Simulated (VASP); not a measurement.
# Pd3F in VASP: a series of runs

The runs below take Pd3F through single point, with PBE.

Program: VASP 6.6.1. These are calculated values, not measurements. Logs are shortened: lines on timing, memory, paths and dates and some standing lists are left out, and cuts for length are marked.

### Step 1. The cell of the first run

The cell holds a slab with vacuum, 4 atoms: a = 2.788 Å, b = 2.788 Å, c = 20.052 Å, α = 90.00°, β = 90.00°, γ = 120.00°.

### Step 2. Single point, PBE (F over (0/6, 3/6) of the surface cell, its height relaxed)

File INCAR:

```
ALGO = Fast
DIPOL = 0.5 0.5 0.360
EDIFF = 1E-6
ENCUT = 520
GGA = PE
IDIPOL = 3
ISIF = 2
ISMEAR = 0
LASPH = T
LCHARG = F
LDIPOL = T
LREAL = F
LWAVE = F
NBANDS = 26
NELM = 100
PREC = Accurate
SIGMA = 0.1
```

File KPOINTS:

```
k-points
0
Gamma
  12 12 1
```

File POSCAR:

```
Pd3F
1.0
    2.7875943971      0.0000000000      0.0000000000
   -1.3937971985      2.4141275633      0.0000000000
    0.0000000000      0.0000000000     20.0521225872
Pd F
3 1
Direct
    0.6666666667      0.3333333334      0.1994801290
    0.3333333333      0.6666666666      0.3129873791
    0.0000000000      0.0000000000      0.4264946292
    0.0000000000      0.5000000000      0.5028048804
```

Potentials or basis: VASP PAW PBE potentials, release 64 (Pd, F).

Command:

```
$ cat potpaw_PBE.64/Pd/POTCAR potpaw_PBE.64/F/POTCAR > POTCAR
$ mpirun -np 1 vasp_std > vasp.out
```

OUTCAR:

```text
EDIFF = 1E-6
   ENCUT = 520
   GGA = PE
   ISIF = 2
   ISMEAR = 0
   LASPH = T
   LREAL = F
   NELM = 100
   PREC = Accurate

 ion  position               nearest neighbor table
   1  0.667  0.333  0.199-   2 2.79   2 2.79   2 2.79
   2  0.333  0.667  0.313-   3 2.79   1 2.79   1 2.79   3 2.79   3 2.79   1 2.79
   3  0.000  0.000  0.426-   4 2.07   4 2.07   2 2.79   2 2.79   2 2.79
   4  0.000  0.500  0.503-   3 2.07   3 2.07

  LATTYP: Found a hexagonal cell.
 ALAT       =     2.7875943971
 C/A-ratio  =     7.1933429799

  Lattice vectors:

 A1 = (   2.7875943971,   0.0000000000,   0.0000000000)
 A2 = (  -1.3937971985,   2.4141275633,   0.0000000000)
 A3 = (   0.0000000000,   0.0000000000,  20.0521225872)

Analysis of symmetry for initial positions (statically):
=====================================================================
 Subroutine PRICEL returns:
 Original cell was already a primitive cell.

 Routine SETGRP: Setting up the symmetry group for a
 hexagonal supercell.

 Subroutine GETGRP returns: Found  2 space group operations
 (whereof  2 operations were pure point group operations)
 out of a pool of 24 trial point group operations.

The static configuration has the point symmetry C_1h.

Analysis of symmetry for dynamics (positions and initial velocities):
=====================================================================
 Subroutine PRICEL returns:
 Original cell was already a primitive cell.

 Routine SETGRP: Setting up the symmetry group for a
 hexagonal supercell.

 Subroutine GETGRP returns: Found  2 space group operations
 (whereof  2 operations were pure point group operations)
 out of a pool of 24 trial point group operations.

The dynamic configuration has the point symmetry C_1h.

 Subroutine INISYM returns: Found  2 space group operations
 (whereof  2 operations are pure point group operations),
 and found     1 'primitive' translations

----------------------------------------------------------------------------------------

                                     Primitive cell

  volume of cell :     134.9429

  direct lattice vectors                    reciprocal lattice vectors
     2.787594397  0.000000000  0.000000000     0.358732246  0.207114159  0.000000000
    -1.393797198  2.414127563  0.000000000     0.000000000  0.414228318  0.000000000
     0.000000000  0.000000000 20.052122587     0.000000000  0.000000000  0.049870032

  length of vectors
     2.787594397  2.787594397 20.052122587     0.414228318  0.414228318  0.049870032

  position of ions in fractional coordinates (direct lattice)
     0.666666667  0.333333333  0.199480129
     0.333333333  0.666666667  0.312987379
     0.000000000  0.000000000  0.426494629
     1.000000000  0.500000000  0.502804880

  ion indices of the primitive-cell ions
   primitive index   ion index
                 1           1
                 2           2
                 3           3
                 4           4

----------------------------------------------------------------------------------------

 KPOINTS: k-points

Automatic generation of k-mesh.
 Grid dimensions read from file:
 generate k-points for:   12   12    1

 Generating k-lattice:

  Cartesian coordinates                     Fractional coordinates (reciprocal lattice)
     0.029894354  0.017259513  0.000000000     0.083333333  0.000000000  0.000000000
     0.000000000  0.034519027  0.000000000     0.000000000  0.083333333  0.000000000
     0.000000000  0.000000000  0.049870032     0.000000000  0.000000000  1.000000000

  Length of vectors
     0.034519026  0.034519027  0.049870032

  Shift w.r.t. Gamma in fractional coordinates (k-lattice)
     0.000000000  0.000000000  0.000000000

 Subroutine IBZKPT returns following result:
 ===========================================

 Found     43 irreducible k-points:

 Following reciprocal coordinates:
            Coordinates               Weight
  0.000000  0.000000  0.000000      1.000000
  0.083333  0.000000  0.000000      2.000000
  0.000000  0.083333  0.000000      4.000000
  0.166667  0.000000  0.000000      2.000000
  0.000000  0.166667  0.000000      4.000000
  0.250000  0.000000  0.000000      2.000000
[... 16 lines left out ...]
 -0.083333  0.416667  0.000000      4.000000
 -0.416667  0.333333  0.000000      4.000000
 [... further k-points ...]
   k-points           NKPTS =     43   k-points in BZ     NKDIM =     43   number of bands    NBANDS=     26
   number of dos      NEDOS =    301   number of ions     NIONS =      4
   total plane-waves  NPLWV =  86400
   dimension x,y,z NGX =    24 NGY =   24 NGZ =  150
   dimension x,y,z NGXF=    48 NGYF=   48 NGZF=  300
   ions per type =               3   1
   NGX,Y,Z   is equivalent  to a cutoff of  14.31, 14.31, 12.44 a.u.
   NGXF,Y,Z  is equivalent  to a cutoff of  28.63, 28.63, 24.87 a.u.
 SYSTEM =  unknown system
   PREC   = accura    normal or accurate (medium, high low for compatibility)
   ISTART =      0    job   : 0-new  1-cont  2-samecut
   ICHARG =      2    charge: 1-file 2-atom 10-const
   ISPIN  =      1    spin polarized calculation?
   LNONCOLLINEAR =      F non collinear calculations
   LSORBIT =      F    spin-orbit coupling
   LASPH  =      T    aspherical Exc in radial PAW
   ENCUT  =  520.0 eV  38.22 Ry    6.18 a.u.   5.18  5.18 37.28*2*pi/ulx,y,z
   NELM   =    100;   NELMIN=  2; NELMDL= -5     # of ELM steps
   EDIFF  = 0.1E-05   stopping-criterion for ELM
   LREAL  =      F    real-space projection
   EDIFFG = 0.1E-04   stopping-criterion for IOM
   NSW    =      0    number of steps for IOM
   IBRION =     -1    ionic relax: 0-MD 1-quasi-New 2-CG
   NFREE  =      0    steps in history (QN), initial steepest desc. (CG)
   ISIF   =      2    stress and relaxation
   ISYM   =      2    0-nonsym 1-usesym 2-fastsym
   POTIM  = 0.5000    time-step for ionic-motion
   TEBEG  =    0.0;   TEEND  =   0.0 temperature during run
   PSTRESS=    0.0 pullay stress
   NELECT =      37.0000    total number of electrons
   NUPDOWN=      -1.0000    fix difference up-down
   EMIN   =  10.00;   EMAX   =-10.00  energy-range for DOS
   EFERMI =   0.00;   METHOD = LEGACY
   ISMEAR =     0;   SIGMA  =   0.10  broadening in eV -4-tet -1-fermi 0-gaus
   EFERMI_NEDOS =   21; number of points for ismear=-14 and -15
   IALGO  =     68    algorithm
   IMIX   =      4    mixing-type and parameters
     AMIX     =   0.40;   BMIX     =  1.00
     AMIX_MAG =   1.60;   BMIX_MAG =  1.00
  volume/ion in A,a.u.               =      33.74       227.66
  Fermi-wavevector in a.u.,A,eV,Ry     =   1.063552  2.009822 15.390130  1.131143
  Thomas-Fermi vector in A             =   2.199041
   LORBIT       =      0    0 simple, 1 ext, 2 COOP (PROOUT), +10 PAW based schemes
   GGA     = PE    functional components
   LHFCALC =     F    Hartree Fock is set to
   AEXX    =    0.0000 exact exchange contribution
   IVDW    =     0    specifies the selected vdW correction
   LEPSILON=     F    determine dielectric tensor
   LRPA    =     F    only Hartree local field effects (RPA)
 non-spin polarized calculation
 RMM-DIIS sequential band-by-band and
 Gauss-broadening in eV      SIGMA  =   0.10
  energy-cutoff  :      520.00
  volume of cell :      134.94
 maximum number of plane-waves:      3666
 NGX is ok and might be reduce to    24
   NGX = 11   NGY = 11   NGZ = 75

 dipolmoment           0.000000      0.000000     -0.056368 electrons x Angstroem

 number of electron      36.9999998 magnetization

 dipolmoment           0.000000      0.000000      0.114567 electrons x Angstroem

 Free energy of the ion-electron system (eV)
  ---------------------------------------------------
  ext. energy  EPLUGINS =         0.00000000
  ---------------------------------------------------
  free energy    TOTEN  =       -17.80474418 eV

  energy without entropy =      -17.76540424  energy(sigma->0) =      -17.78507421

 E-fermi :  -0.9735     XC(G=0):  -5.7894

 val. band max:       -0.9856812660   @ k =   0.4167   0.1667   0.0000
 cond. band min:      -0.9685425441   @ k =   0.5000   0.0000   0.0000
 fundamental gap:      0.0171387219
 Fermi energy:        -0.9734777977

 k-point     1 :       0.0000    0.0000    0.0000
  band No.  band energies     occupation
      1     -23.6034      2.00000
      2      -7.3785      2.00000
      3      -6.6008      2.00000
      4      -5.7206      2.00000
      5      -5.1098      2.00000
      6      -4.6612      2.00000
[... 18 lines left out ...]
     25       6.5412      0.00000
     26       7.1997      0.00000

 k-point     2 :       0.0833    0.0000    0.0000
  band No.  band energies     occupation
      1     -23.5754      2.00000
      2      -7.2229      2.00000
      3      -6.4513      2.00000
      4      -5.5448      2.00000
      5      -5.1424      2.00000
      6      -4.6403      2.00000
[... 18 lines left out ...]
     25       6.7316      0.00000
     26       7.3531      0.00000

 k-point     3 :       0.0000    0.0833    0.0000
  band No.  band energies     occupation
      1     -23.5772      2.00000
      2      -7.1890      2.00000
      3      -6.4577      2.00000
      4      -5.5499      2.00000
      5      -5.2428      2.00000
      6      -4.6277      2.00000
[... 572 lines left out ...]
 k-point    23 :      -0.0833    0.4167    0.0000
  band No.  band energies     occupation
      1     -23.2557      2.00000
      2      -6.5196      2.00000
      3      -6.0699      2.00000
      4      -5.6505      2.00000
      5      -5.2135      2.00000
      6      -4.9995      2.00000
[... 18 lines left out ...]
     25       8.7415      0.00000
     26      10.5773      0.00000

 k-point    24 :      -0.4167    0.3333    0.0000
  band No.  band energies     occupation
      1     -23.2489      2.00000
      2      -6.5707      2.00000
      3      -5.9490      2.00000
      4      -5.6111      2.00000
      5      -5.2321      2.00000
      6      -5.0146      2.00000
[... 18 lines left out ...]
     25       8.7602      0.00000
     26      10.5919      0.00000

 [... further k-points ...]

------------------------ aborting loop because EDIFF is reached ----------------------------------------

 vacuum level on the upper side and lower side of the slab       (xc-potential included)         1.298        -1.661

  FORCE on cell =-STRESS in cart. coord.  units (eV):
  Direction    XX          YY          ZZ          XY          YZ          ZX
  --------------------------------------------------------------------------------------
  -------------------------------------------------------------------------------------
  Total        1.0501136      1.1783383     -0.7275771     -0.1110459      0.2907235      0.5035473
  in kB       12.4679976     13.9904098     -8.6385227     -1.3184476      3.4517593      5.9786161
  external PRESSURE =       5.9399616 kB  Pullay stress =       0.0000000 kB

 VOLUME and BASIS-vectors are now :
 -----------------------------------------------------------------------------
  energy-cutoff  :      520.00
  volume of cell :      134.94
      direct lattice vectors                 reciprocal lattice vectors
     2.787594397  0.000000000  0.000000000     0.358732246  0.207114159  0.000000000
    -1.393797198  2.414127563  0.000000000     0.000000000  0.414228318  0.000000000
     0.000000000  0.000000000 20.052122587     0.000000000  0.000000000  0.049870032

 POSITION                                       TOTAL-FORCE (eV/Angst)
 -----------------------------------------------------------------------------------
      1.39380      0.80471      4.00000        -0.017713     -0.010226      0.015719
      0.00000      1.60942      6.27606        -0.256097     -0.147858      0.289563
      0.00000      0.00000      8.55212         0.378552      0.218557     -0.340914
     -0.69690      1.20706     10.08231        -0.104742     -0.060473      0.035632
 -----------------------------------------------------------------------------------
    total drift:                                0.000058      0.000033     -0.002328

  FREE ENERGIE OF THE ION-ELECTRON SYSTEM (eV)
  ---------------------------------------------------
  free  energy   TOTEN  =       -17.8047441786 eV

  energy  without entropy=      -17.7654042361  energy(sigma->0) =      -17.78507421

 vacuum level on the upper side and lower side of the slab         7.213         4.170
```

Run time: 2.9 min. Hardware: 1 thread of Intel Xeon Platinum 8488C (Sapphire Rapids), shared host; peak memory 0.36 GiB.

What came out:

- Free energy: -17.8047 eV
- Largest force: 0.554 eV/Å
- Band gap on the k mesh: none (metal or under the smearing width)

Forces on the atoms (eV/Å):
```
Pd  -0.018 -0.010  0.016
Pd  -0.256 -0.148  0.290
Pd   0.379  0.219 -0.341
F   -0.105 -0.060  0.036
```

Levels at points of the mesh, in eV from the Fermi level:
| k point | band 16 | band 17 | band 18 | band 19 | band 20 | band 21 |
| --- | --- | --- | --- | --- | --- | --- |
| (0.00, 0.00, 0.00) | -1.12 | -1.05 | -0.72 | -0.36 | -0.17 | 0.20 |
| (0.50, 0.00, 0.00) | -0.04 | 0.00 | 0.14 | 0.31 | 2.44 | 3.64 |
| (0.00, 0.50, 0.00) | -0.20 | 0.04 | 0.13 | 0.31 | 2.56 | 3.65 |

Caveat: an odd number of electrons without spin polarisation forces a metal; a magnetic or distorted state may lie lower.

### Step 3. Single point, PBE (F over (3/6, 2/6) of the surface cell, its height relaxed)

File INCAR:

```
ALGO = Fast
DIPOL = 0.5 0.5 0.361
EDIFF = 1E-6
ENCUT = 520
GGA = PE
IDIPOL = 3
ISIF = 2
ISMEAR = 0
LASPH = True
LCHARG = False
LDIPOL = True
LREAL = False
LWAVE = False
NBANDS = 26
NELM = 100
PREC = Accurate
SIGMA = 0.1
```

KPOINTS is that of step 2.

File POSCAR:

```
Pd3F
1.0
    2.7875943971      0.0000000000      0.0000000000
   -1.3937971985      2.4141275633      0.0000000000
    0.0000000000      0.0000000000     20.0521225872
Pd F
3 1
Direct
    0.6666666667      0.3333333333      0.1994801290
    0.3333333333      0.6666666667      0.3129873791
    0.0000000000      0.0000000000      0.4264946292
    0.5000000000      0.3333333333      0.5044613043
```

Potentials or basis: VASP PAW PBE potentials, release 64 (Pd, F).

Command:

```
$ cat potpaw_PBE.64/Pd/POTCAR potpaw_PBE.64/F/POTCAR > POTCAR
$ mpirun -np 1 vasp_std > vasp.out
```

It took 4.2 min on 1 thread of Intel Xeon Platinum 8488C (Sapphire Rapids), shared host; peak memory 0.42 GiB.

Results (log left out):

* Free energy: -17.7469 eV
* Largest force: 0.671 eV/Å
* Band gap on the k mesh: none (metal or under the smearing width)

Forces in eV/Å, atoms in the order of the input:
```
Pd   0.024 -0.008  0.013
Pd   0.272  0.012  0.342
Pd  -0.409 -0.328 -0.419
F    0.113  0.324  0.065
```

Levels at points of the mesh, in eV from the Fermi level:
| k point | band 16 | band 17 | band 18 | band 19 | band 20 | band 21 |
| --- | --- | --- | --- | --- | --- | --- |
| (0.00, 0.00, 0.00) | -1.07 | -1.05 | -0.78 | -0.40 | -0.16 | 0.07 |
| (0.50, 0.00, 0.00) | -0.11 | 0.03 | 0.12 | 0.32 | 2.56 | 3.66 |
| (0.00, 0.50, 0.00) | -0.17 | 0.05 | 0.26 | 0.33 | 2.55 | 3.67 |
| (0.50, 0.50, 0.00) | -0.12 | 0.05 | 0.28 | 0.36 | 2.49 | 3.67 |

Caveat: an odd number of electrons without spin polarisation forces a metal; a magnetic or distorted state may lie lower.
